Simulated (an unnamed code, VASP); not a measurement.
# Cross-check of HfS2 between VASP and the unnamed code, part 3 of 3

One calculation is typed for both programs; each brings its own data sets. How far apart do they land? The cell is taken from a series of runs on this material, whose earlier steps may have relaxed, scaled, displaced or heated it; both programs get it as it stands.

VASP 6.6.1 and the unnamed code.

So far: Set-up; the unnamed code: zone-centre phonons, LDA; VASP: zone-centre phonons, LDA.

### Step 3. VASP: zone-centre phonons, LDA (continued)

Level of this step: LDA; plane waves and PAW (Hf_pv, S) (VASP).

Numbers of over 12 decimals in the logs are rounded to 6 here.

From OUTCAR (step 3):

```text
ion  position               nearest neighbor table
   1  0.000  0.000  0.000-   2 2.51   3 2.51   2 2.51   3 2.51   2 2.51   3 2.51
   2  0.667  0.333  0.748-   1 2.51   1 2.51   1 2.51
   3  0.333  0.667  0.252-   1 2.51   1 2.51   1 2.51

  LATTYP: Found a hexagonal cell.
 ALAT       =     3.5644878869
 C/A-ratio  =     1.6102690456

 Subroutine GETGRP returns: Found 12 space group operations
 (whereof 12 operations were pure point group operations)

The static configuration has the point symmetry D_3d.

 Found     62 irreducible k-points:

   k-points           NKPTS =     62   k-points in BZ     NKDIM =     62   number of bands    NBANDS=     17

   dimension x,y,z NGX =    28 NGY =   28 NGZ =   42
   dimension x,y,z NGXF=    56 NGYF=   56 NGZF=   84

   ENCUT  =  500.0 eV  36.75 Ry    6.06 a.u.   6.50  6.50 10.46*2*pi/ulx,y,z

   NELECT =      22.0000    total number of electrons

 k-points in reciprocal lattice and weights: Automatic mesh
   0.00000000  0.00000000  0.00000000       0.002
   0.11111111  0.00000000  0.00000000       0.012
   0.22222222 -0.00000000  0.00000000       0.012
   0.33333333  0.00000000  0.00000000       0.012
   0.44444444 -0.00000000  0.00000000       0.012
   0.11111111  0.11111111  0.00000000       0.012
   0.22222222  0.11111111  0.00000000       0.025
   0.33333333  0.11111111  0.00000000       0.025
   0.44444444  0.11111111  0.00000000       0.012
[...]
0.33333333  0.22222222  0.50000000       0.025
   0.33333333  0.33333333  0.50000000       0.004

 average (electrostatic) potential at core
       1 -38.8100       2 -87.2927       3 -87.2927

  Total       -0.2890088     -0.2890088     -0.2914998     -0.0000000      0.0000000      0.0000000
  in kB       -7.3316412     -7.3316412     -7.3948326     -0.0000000      0.0000000      0.0000000
  external PRESSURE =      -7.3527050 kB  Pullay stress =       0.0000000 kB

  energy-cutoff  :      500.00
  volume of cell :       63.16
      direct lattice vectors                 reciprocal lattice vectors
     3.564487887  0.000000000  0.000000000     0.280545209  0.161972852  0.000000000
    -1.782243943  3.086937062  0.000000000     0.000000000  0.323945704  0.000000000
     0.000000000  0.000000000  5.739784508     0.000000000  0.000000000  0.174222569

 POSITION                                       TOTAL-FORCE (eV/Angst)
 -----------------------------------------------------------------------------------
      0.00000      0.00000      0.00000        -0.000000      0.000000      0.000000
      1.78224      1.02898      4.29618         0.000000     -0.000000      0.035136
     -0.00000      2.05796      1.44360        -0.000000      0.000000     -0.035136
 -----------------------------------------------------------------------------------
    total drift:                               -0.000000     -0.000000     -0.000000

 MACROSCOPIC STATIC DIELECTRIC TENSOR (including local field effects in DFT)
 ------------------------------------------------------
          12.567441     0.000000     0.000000
           0.000000    12.567441    -0.000000
           0.000000     0.000000     6.383290
 ------------------------------------------------------

 PIEZOELECTRIC TENSOR (including local field effects)  for field in x, y, z        (C/m^2)
          XX          YY          ZZ          XY          YZ          ZX
  --------------------------------------------------------------------------------
  x     0.00000     0.00000     0.00000     0.00000     0.00000     0.00000
  y     0.00000     0.00000     0.00000     0.00000     0.00000     0.00000
  z     0.00000     0.00000     0.00000     0.00000     0.00000     0.00000

 BORN EFFECTIVE CHARGES (including local field effects) (in |e|, cummulative output)
 ---------------------------------------------------------------------------------
 ion    1
    1     7.09624     0.00000     0.00000
    2     0.00000     7.09624     0.00000
    3    -0.00000     0.00000     2.07796
 ion    2
    1    -3.54812    -0.00000    -0.00000
    2    -0.00000    -3.54812     0.00000
    3    -0.00000     0.00000    -1.03898
 ion    3
    1    -3.54812    -0.00000    -0.00000
    2    -0.00000    -3.54812     0.00000
    3     0.00000     0.00000    -1.03898

 Eigenvectors and eigenvalues of the dynamical matrix
 ----------------------------------------------------

   1 f  =    9.903441 THz    62.225158 2PiTHz  330.343249 cm-1    40.957325 meV
             X         Y         Z           dx          dy          dz
      0.000000  0.000000  0.000000    -0.000000   -0.000000    0.000000
      1.782244  1.028979  4.296180    -0.000000    0.000000   -0.707107
     -0.000000  2.057958  1.443605     0.000000    0.000000    0.707107

   2 f  =    9.177046 THz    57.661082 2PiTHz  306.113314 cm-1    37.953197 meV
             X         Y         Z           dx          dy          dz
      0.000000  0.000000  0.000000    -0.000000   -0.000000    0.514436
      1.782244  1.028979  4.296180    -0.000000    0.000000   -0.606365
     -0.000000  2.057958  1.443605     0.000000    0.000000   -0.606365

   3 f  =    7.860138 THz    49.386705 2PiTHz  262.185988 cm-1    32.506905 meV
             X         Y         Z           dx          dy          dz
      0.000000  0.000000  0.000000     0.000000    0.000000   -0.000000
      1.782244  1.028979  4.296180    -0.233568   -0.667417    0.000000
     -0.000000  2.057958  1.443605     0.233568    0.667417    0.000000

   4 f  =    7.860138 THz    49.386705 2PiTHz  262.185988 cm-1    32.506905 meV
             X         Y         Z           dx          dy          dz
      0.000000  0.000000  0.000000     0.000000   -0.000000    0.000000
      1.782244  1.028979  4.296180     0.667417   -0.233568   -0.000000
     -0.000000  2.057958  1.443605    -0.667417    0.233568   -0.000000

   5 f  =    4.518605 THz    28.391231 2PiTHz  150.724430 cm-1    18.687439 meV
             X         Y         Z           dx          dy          dz
      0.000000  0.000000  0.000000     0.169904    0.485497    0.000000
      1.782244  1.028979  4.296180    -0.200302   -0.572356   -0.000000
     -0.000000  2.057958  1.443605    -0.200302   -0.572356   -0.000000

   6 f  =    4.518605 THz    28.391231 2PiTHz  150.724430 cm-1    18.687439 meV
             X         Y         Z           dx          dy          dz
      0.000000  0.000000  0.000000     0.485497   -0.169904   -0.000000
      1.782244  1.028979  4.296180    -0.572356    0.200302   -0.000000
     -0.000000  2.057958  1.443605    -0.572356    0.200302   -0.000000

   7 f/i=    0.001261 THz     0.007920 2PiTHz    0.042046 cm-1     0.005213 meV
             X         Y         Z           dx          dy          dz
      0.000000  0.000000  0.000000     0.526529    0.676899    0.000000
      1.782244  1.028979  4.296180     0.223312    0.287087    0.000000
     -0.000000  2.057958  1.443605     0.223312    0.287087    0.000000

   8 f/i=    0.001261 THz     0.007920 2PiTHz    0.042046 cm-1     0.005213 meV
             X         Y         Z           dx          dy          dz
      0.000000  0.000000  0.000000     0.676899   -0.526529    0.000000
      1.782244  1.028979  4.296180     0.287087   -0.223312    0.000000
     -0.000000  2.057958  1.443605     0.287087   -0.223312    0.000000

   9 f/i=    0.003278 THz     0.020594 2PiTHz    0.109331 cm-1     0.013555 meV
             X         Y         Z           dx          dy          dz
      0.000000  0.000000  0.000000    -0.000000    0.000000    0.857529
      1.782244  1.028979  4.296180    -0.000000    0.000000    0.363761
     -0.000000  2.057958  1.443605    -0.000000    0.000000    0.363761

 MACROSCOPIC STATIC DIELECTRIC TENSOR IONIC CONTRIBUTION
 ------------------------------------------------------
          36.586005     0.000000     0.000000
           0.000000    36.586005     0.000000
           0.000000     0.000000     0.760456
 ------------------------------------------------------

 ELASTIC MODULI CONTR FROM IONIC RELAXATION (kBar)
 Direction    XX          YY          ZZ          XY          YZ          ZX
 --------------------------------------------------------------------------------
 XX        -536.3673   -333.8662   -705.7996     -0.0000    293.0666      0.0000
 YY        -333.8662   -536.3673   -705.7996     -0.0000   -293.0666     -0.0000
 ZZ        -705.7996   -705.7996  -1144.8723     -0.0000      0.0000      0.0000
 XY          -0.0000     -0.0000     -0.0000   -101.2505     -0.0000    269.9883
 YZ         293.0666   -293.0666      0.0000     -0.0000   -848.2722     -0.0000
 ZX           0.0000     -0.0000      0.0000    269.9883     -0.0000   -719.9338
 --------------------------------------------------------------------------------

 PIEZOELECTRIC TENSOR IONIC CONTR  for field in x, y, z        (C/m^2)
          XX          YY          ZZ          XY          YZ          ZX
  --------------------------------------------------------------------------------
  x    -0.00000     0.00000    -0.00000    -0.00000     0.00000     0.00000
  y    -0.00000    -0.00000    -0.00000    -0.00000     0.00000     0.00000
  z    -0.00000    -0.00000    -0.00000     0.00000    -0.00000    -0.00000
```

The gap is read on the k-mesh alone, so it is an upper bound where the band edges lie off the mesh. Energies printed during the response cycles are not total energies of the cell. The dielectric response converges more slowly with the mesh than energies do, so tensor and charges may still move on a finer one. Harder data sets than Hf_pv exist (the GW ones), and pressures, volumes and forces can shift noticeably with them.

### Step 4. Differences

Known differences besides the potentials themselves: the two LDA forms differ slightly; fixed occupations in the unnamed code, narrow Gaussian smearing in VASP; VASP's response is taken on the typed mesh, the unnamed code refines its own for the field response alone; the data sets hold 38 valence electrons in the unnamed code (on its default PAW (the set named soft_2) files) and 22 in VASP; the cutoff is 420 eV in the unnamed code and 500 eV in VASP; VASP's log shows a relativistic correction to its local exchange, the unnamed code's none. Total energies have different zeros and are not compared.

Both answers:

```tsv
quantity	unnamed code	VASP	difference
ε∞ xx	11.95	12.57	-4.88 %
ε∞ yy	11.95	12.57	-4.88 %
ε∞ zz	6.40	6.38	+0.21 %
Born charge of Hf1 (mean of the diagonal) (e)	5.30	5.42	-0.13
Born charge of S2 (mean of the diagonal) (e)	-2.65	-2.71	+0.06
optical mode 1 to 2 (cm⁻¹)	150.8	150.7	+0.05 %
optical mode 3 to 4 (cm⁻¹)	262.3	262.2	+0.04 %
optical mode 5 (cm⁻¹)	305.0	306.1	-0.35 %
optical mode 6 (cm⁻¹)	329.8	330.3	-0.17 %
```

Modes are paired by rising frequency, not by their patterns, so a pair may set unlike modes beside each other; they are those without the splitting of longitudinal modes.

### Step 5. Results

| Property | Result |
| --- | --- |
| r.m.s. difference of the optical zone-centre modes, each program's sorted by frequency (zone-centre phonons, LDA) | 0.51 cm⁻¹ |
| difference in ε∞ xx (zone-centre phonons, LDA) | -4.9 % |

In words: The r.m.s. difference of the optical zone-centre modes, each program's sorted by frequency is 0.51 cm⁻¹ (zone-centre phonons, LDA). The data sets hold unlike numbers of valence electrons (38 in the unnamed code and 22 in VASP), so part of the differences may come from the potentials. Among the rows given in per cent, the largest difference of the zone-centre phonons, LDA pair is in ε∞ xx, -4.9 %. Such differences can come from data sets, numerical settings and the points named under the comparisons, not from the functional's error against experiment.

Wall times of the underlying runs (LDA, HfS2, 3 atoms, k-mesh 9×9×6), on shared hosts:

| program | run | cutoff | hardware | wall time |
| --- | --- | --- | --- | --- |
| VASP | DFPT phonons and dielectric response | 500 eV | 2 MPI ranks of Intel Xeon Platinum 8259CL at 2.50GHz (Skylake/Cascade Lake) | not given |
| unnamed code | DFPT phonons | 420 eV | 8 threads of AMD EPYC 9R45 (Zen 5) | 20 s |

[Lines on the potential files, build, host, timing and source positions are cut from VASP's logs without a mark.]

[Logs are printed without paths, hosts, clocks, repeated set-up lines and the standing remarks that a program may print on its own settings, such as how far it seeks lower states.]

[Hosts, paths, dates, database ids (printed as entryN), source tags and the programs' standing remarks are cut or masked in the printed files.]

[VASP runs that did not converge can be left out without a line of their own.]
